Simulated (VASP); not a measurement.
# Nb3Pd (Cmmm) in VASP: electric field gradients with r2SCAN

Aim: the electric field gradients of Nb3Pd with r2SCAN.

Everything below comes from runs of VASP 6.6.1. Logs are shortened: lines on timing, memory, paths and dates and some standing lists are left out, and cuts for length are marked.

**1. The cell of the first run**

It takes space group Cmmm (No. 65, orthorhombic). The conventional cell has a = 3.445 Å, b = 4.435 Å, c = 9.077 Å, α = 90.00°, β = 90.00°, γ = 90.00°. Nb (site symmetry mm2) has 4 Pd at 2.78 to 3.11 Å and 10 Nb at 2.81 to 3.45 Å within 3.7 Å. Nb (site symmetry mmm) has 14 Nb at 2.81 to 3.45 Å within 3.7 Å. Pd (site symmetry mmm) has 8 Nb at 2.78 to 3.11 Å and 6 Pd at 2.81 to 3.45 Å within 3.7 Å.

**2. Electric field gradients, r2SCAN**

File POSCAR:

```
Nb3Pd
1.0
    1.7225924500     -2.2173624700      0.0000000000
    1.7225924500      2.2173624700      0.0000000000
    0.0000000000      0.0000000000      9.0767139700
Nb Pd
3 1
Direct
    0.5000000000      0.5000000000      0.7602057000
    0.0000000000      0.0000000000      0.5000000000
    0.5000000000      0.5000000000      0.2397943000
    0.0000000000      0.0000000000      0.0000000000
```

File INCAR.step1:

```
PREC = Accurate ; ENCUT = 520
ISMEAR = -1 ; SIGMA = 0.05
LREAL = F ; LASPH = T
NELM = 60 ; NBANDS = 32
GGA = PE ; ALGO = Normal
EDIFF = 1E-4 ; LWAVE = T
LCHARG = F
```

File INCAR.step2:

```
PREC = Accurate ; ENCUT = 520
EDIFF = 1E-8 ; ISMEAR = -1
SIGMA = 0.05 ; LREAL = F
LASPH = T ; NELM = 60
ALGO = Normal ; ISIF = 2
LWAVE = F ; LCHARG = F
METAGGA = R2SCAN ; LMIXTAU = T
LEFG = T ; NBANDS = 32
ISTART = 1
```

File KPOINTS:

```
Automatic mesh
0
Gamma
  13 13 4
```

Potentials or basis: VASP PAW PBE potentials, release 64 (Nb_sv, Pd).

Run with:

```sh
$ cat potpaw_PBE.64/Nb_sv/POTCAR potpaw_PBE.64/Pd/POTCAR > POTCAR
$ cp INCAR.step1 INCAR
$ mpirun -np 1 vasp_std > vasp.out
$ cp INCAR.step2 INCAR
$ mpirun -np 1 vasp_std > vasp.out
```

OUTCAR:

```text
PREC = Accurate
   ENCUT = 520
   EDIFF = 1E-8
   ISMEAR = -1
   LREAL = F
   LASPH = T
   NELM = 60
   ISIF = 2
   METAGGA = R2SCAN
   ISTART = 1

 ion  position               nearest neighbor table
   1  0.500  0.500  0.760-   4 2.78   4 2.78   2 2.92   2 2.92   4 3.11   4 3.11
   2  0.000  0.000  0.500-   1 2.92   3 2.92   1 2.92   3 2.92
   3  0.500  0.500  0.240-   4 2.78   4 2.78   2 2.92   2 2.92   4 3.11   4 3.11
   4  0.000  0.000  0.000-   1 2.78   3 2.78   1 2.78   3 2.78   1 3.11   3 3.11   1 3.11   3 3.11

  LATTYP: Found a base centered orthorhombic cell.
 ALAT       =     3.4451849000
 B/A-ratio  =     1.2872240732
 C/A-ratio  =     2.6346086592

  Lattice vectors:

 A1 = (   1.7225924500,  -2.2173624700,   0.0000000000)
 A2 = (   1.7225924500,   2.2173624700,   0.0000000000)
 A3 = (   0.0000000000,   0.0000000000,   9.0767139700)

Analysis of symmetry for initial positions (statically):
=====================================================================
 Subroutine PRICEL returns:
 Original cell was already a primitive cell.

 Routine SETGRP: Setting up the symmetry group for a
 base centered orthorhombic supercell.

 Subroutine GETGRP returns: Found  8 space group operations
 (whereof  8 operations were pure point group operations)
 out of a pool of  8 trial point group operations.

The static configuration has the point symmetry D_2h.

Analysis of symmetry for dynamics (positions and initial velocities):
=====================================================================
 Subroutine PRICEL returns:
 Original cell was already a primitive cell.

 Routine SETGRP: Setting up the symmetry group for a
 base centered orthorhombic supercell.

 Subroutine GETGRP returns: Found  8 space group operations
 (whereof  8 operations were pure point group operations)
 out of a pool of  8 trial point group operations.

The dynamic configuration has the point symmetry D_2h.

 Subroutine INISYM returns: Found  8 space group operations
 (whereof  8 operations are pure point group operations),
 and found     1 'primitive' translations

----------------------------------------------------------------------------------------

[... 136 lines left out ...]
 Free energy of the ion-electron system (eV)
  ---------------------------------------------------
  ext. energy  EPLUGINS =         0.00000000
  ---------------------------------------------------
  free energy    TOTEN  =       -98.19591113 eV

  energy without entropy =      -98.16771109  energy(sigma->0) =      -98.18181111

 E-fermi :  10.9352     XC(G=0): -13.7051

 val. band max:       10.9286943331   @ k =  -0.1538   0.1538   0.5000
 cond. band min:      10.9402431521   @ k =   0.3846   0.1538   0.0000
 fundamental gap:      0.0115488190
 Fermi energy:        10.9351789124

 k-point     1 :       0.0000    0.0000    0.0000
  band No.  band energies     occupation
      1     -45.4963      2.00000
      2     -45.4783      2.00000
      3     -45.1075      2.00000
      4     -21.1894      2.00000
      5     -20.9111      2.00000
      6     -20.3407      2.00000
[... 829 lines left out ...]
     31      14.5906      0.00000
     32      15.3954      0.00000

 [... further k-points ...]
[... 5 lines left out ...]
  --------------------------------------------------------------------------------------
  -------------------------------------------------------------------------------------
  Total       -1.2851934     -1.2424477     -0.8342640     -0.0000000      0.0000000      0.0000000
  in kB      -29.6962203    -28.7085202    -19.2768573     -0.0000000      0.0000000      0.0000000
  external PRESSURE =     -25.8938660 kB  Pullay stress =       0.0000000 kB

 VOLUME and BASIS-vectors are now :
 -----------------------------------------------------------------------------
  energy-cutoff  :      520.00
  volume of cell :       69.34
      direct lattice vectors                 reciprocal lattice vectors
     1.722592450 -2.217362470  0.000000000     0.290260183 -0.225493128  0.000000000
     1.722592450  2.217362470  0.000000000     0.290260183  0.225493128  0.000000000
     0.000000000  0.000000000  9.076713970     0.000000000  0.000000000  0.110172030

 POSITION                                       TOTAL-FORCE (eV/Angst)
 -----------------------------------------------------------------------------------
      1.72259      0.00000      6.90017        -0.000000      0.000000      0.004634
      0.00000      0.00000      4.53836         0.000000      0.000000      0.000000
      1.72259      0.00000      2.17654         0.000000      0.000000     -0.004634
      0.00000      0.00000      0.00000         0.000000      0.000000      0.000000
 -----------------------------------------------------------------------------------
    total drift:                                0.000000     -0.000000     -0.000000

  FREE ENERGIE OF THE ION-ELECTRON SYSTEM (eV)
  ---------------------------------------------------
  free  energy   TOTEN  =       -98.1959111304 eV

  energy  without entropy=      -98.1677110852  energy(sigma->0) =      -98.18181111

 Electric field gradients (V/A^2)
---------------------------------------------------------------------
 ion       V_xx      V_yy      V_zz      V_xy      V_xz      V_yz
---------------------------------------------------------------------
   1     -17.993    42.784   -24.791    -0.000    -0.000    -0.000
   2      29.912    18.709   -48.621    -0.000     0.000     0.000
   3     -17.993    42.784   -24.791    -0.000    -0.000     0.000
   4      18.945   -23.931     4.986     0.000     0.000    -0.000
---------------------------------------------------------------------

 Electric field gradients after diagonalization (V/A^2)
 (convention: |V_zz| > |V_xx| > |V_yy|)
----------------------------------------------------------------------
 ion       V_xx      V_yy      V_zz     asymmetry (V_yy - V_xx)/ V_zz
----------------------------------------------------------------------
   1     -24.791   -17.993    42.784       0.159
   2      29.912    18.709   -48.621       0.230
   3     -24.791   -17.993    42.784       0.159
   4      18.945     4.986   -23.931       0.583
----------------------------------------------------------------------

           NMR quadrupolar parameters

 Cq : quadrupolar parameter    Cq=e*Q*V_zz/h
 eta: asymmetry parameters     (V_yy - V_xx)/ V_zz
 Q  : nuclear electric quadrupole moment in mb (millibarn)
----------------------------------------------------------------------
 ion       Cq(MHz)       eta       Q (mb)
----------------------------------------------------------------------
   1       0.103       0.159       1.000
   2      -0.118       0.230       1.000
   3       0.103       0.159       1.000
   4      -0.058       0.583       1.000
----------------------------------------------------------------------
```

OUTCAR.step1:

```text
PREC = Accurate
   ENCUT = 520
   ISMEAR = -1
   LREAL = F
   LASPH = T
[... 1069 lines left out ...]
      1.72259      0.00000      6.90017        -0.000000      0.000000     -0.085210
      0.00000      0.00000      4.53836         0.000000      0.000000      0.000000
      1.72259      0.00000      2.17654        -0.000000      0.000000      0.085210
      0.00000      0.00000      0.00000         0.000000      0.000000      0.000000
 -----------------------------------------------------------------------------------
    total drift:                                0.000000     -0.000000     -0.000000

  FREE ENERGIE OF THE ION-ELECTRON SYSTEM (eV)
  ---------------------------------------------------
  free  energy   TOTEN  =       -36.5543781557 eV

  energy  without entropy=      -36.5253353198  energy(sigma->0) =      -36.53985674
```

OSZICAR.step1:

```text
N       E                     dE             d eps       ncg     rms          rms(c)
DAV:   1     0.585117820373E+03    0.58512E+03   -0.26008E+04  9424   0.157E+03
DAV:   2     0.797798109340E+01   -0.57714E+03   -0.55723E+03 10912   0.615E+02
DAV:   3    -0.358413526226E+02   -0.43819E+02   -0.41970E+02 17160   0.123E+02
DAV:   4    -0.385435863790E+02   -0.27022E+01   -0.26674E+01 15000   0.276E+01
DAV:   5    -0.386766459965E+02   -0.13306E+00   -0.13281E+00 15448   0.644E+00    0.144E+01
DAV:   6    -0.381884472410E+02    0.48820E+00   -0.12473E+01 12712   0.304E+01    0.998E+00
DAV:   7    -0.367582365242E+02    0.14302E+01   -0.63289E+00 15104   0.184E+01    0.383E+00
DAV:   8    -0.366450697432E+02    0.11317E+00   -0.21619E+00 15168   0.107E+01    0.284E+00
DAV:   9    -0.365441748703E+02    0.10089E+00   -0.43454E-01 14304   0.573E+00    0.150E+00
DAV:  10    -0.365591741856E+02   -0.14999E-01   -0.10532E-01 13568   0.244E+00    0.469E-01
DAV:  11    -0.365545754216E+02    0.45988E-02   -0.14608E-02 14528   0.122E+00    0.120E-01
DAV:  12    -0.365543907678E+02    0.18465E-03   -0.21240E-03 14256   0.288E-01    0.440E-02
DAV:  13    -0.365543781557E+02    0.12612E-04   -0.13455E-04  8808   0.992E-02
   1 F= -.36554378E+02 E0= -.36539857E+02  d E =-.290428E-01
```

Wall time 11 min (1 thread of Intel Xeon 6975P-C (Granite Rapids), shared host); peak memory 0.41 GiB.

What came out:

```
Free energy                             : -98.1959 eV
Pressure                                : -2.6 GPa
Largest force                           : 0.005 eV/Å
Band gap on the k mesh                  : zero (an odd number of electrons rules out a gap without spin polarisation)
Largest electric field gradient by atom : Nb +42.8, -48.6 (each value once); Pd -23.9 V/Å²
```

Forces in eV/Å, atoms in the order of the input:
```
Nb   0.000  0.000  0.005
Nb   0.000  0.000  0.000
Nb   0.000  0.000 -0.005
Pd   0.000  0.000  0.000
```

Levels at points of the mesh, in eV from the Fermi level:
| k point | band 22 | band 23 | band 24 | band 25 | band 26 | band 27 |
| --- | --- | --- | --- | --- | --- | --- |
| (0.00, 0.00, 0.00) | -1.70 | -1.68 | -0.66 | -0.21 | 0.57 | 1.57 |
| (0.00, 0.00, 0.50) | -1.46 | -1.26 | -0.77 | 0.35 | 0.68 | 0.90 |

Electric field gradients, principal values (V/Å²):
```csv
atom,least,middle,greatest (by size)
1 Nb,-17.993,-24.791,42.784
2 Nb,18.709,29.912,-48.621
3 Nb,-17.993,-24.791,42.784
4 Pd,4.986,18.945,-23.931
```

Caveat: without QUAD_EFG the Cq values of the log hold for a quadrupole moment of 1 mb, not for the nuclei; the PAW data sets were made with another functional, which shifts forces and pressure a little.
